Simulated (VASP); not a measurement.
# TaRu: single point with PBE

TaRu:

```xyz
2
Lattice="3.1737 0.0000 0.0000 0.0000 3.1737 0.0000 0.0000 0.0000 3.1737" Properties=species:S:1:pos:R:3 pbc="T T T"
Ta    1.5868    1.5868    1.5868
Ru    0.0000    0.0000    0.0000
```

```
Program             : VASP 6.6.1
Task                : single point
Functional          : PBE
Potentials or basis : VASP PAW PBE potentials, release 64 (Ta_pv, Ru_pv)
Cutoff              : 520 eV
k mesh              : 14 × 14 × 14
Occupations         : gaussian, width 0.15 eV
Spin                : no spin polarisation
```

```json
{"Pressure": "0.1 GPa", "Band gap on the k mesh": "none (metal or under the smearing width)"}
```

Levels at points of the mesh, in eV from the Fermi level:
| k point | band 8 | band 9 | band 10 | band 11 | band 12 | band 13 | band 14 | band 15 | band 16 | band 17 |
| --- | --- | --- | --- | --- | --- | --- | --- | --- | --- | --- |
| (0.00, 0.00, 0.00) | -5.91 | -5.91 | -2.39 | -2.39 | -2.39 | 0.99 | 0.99 | 4.04 | 4.04 | 4.04 |
| (0.50, 0.00, 0.00) | -4.73 | -3.88 | -2.39 | -2.39 | -2.39 | -1.41 | -0.04 | -0.04 | 0.80 | 2.27 |
| (0.50, 0.50, 0.00) | -5.95 | -4.09 | -4.09 | -0.37 | 0.08 | 0.51 | 0.51 | 1.60 | 4.07 | 4.31 |
| (0.50, 0.50, 0.50) | -3.78 | -3.78 | -2.97 | -2.97 | -2.97 | -0.29 | -0.29 | 4.25 | 4.25 | 7.08 |

Wall time 36 s on 1 thread of Intel(R) Xeon(R) Platinum 8375C CPU @ 2.90GHz (Ice Lake), with other jobs on the host, peak memory 0.19 GiB.

The run has no spin-orbit coupling, so splittings on Ta are missing.
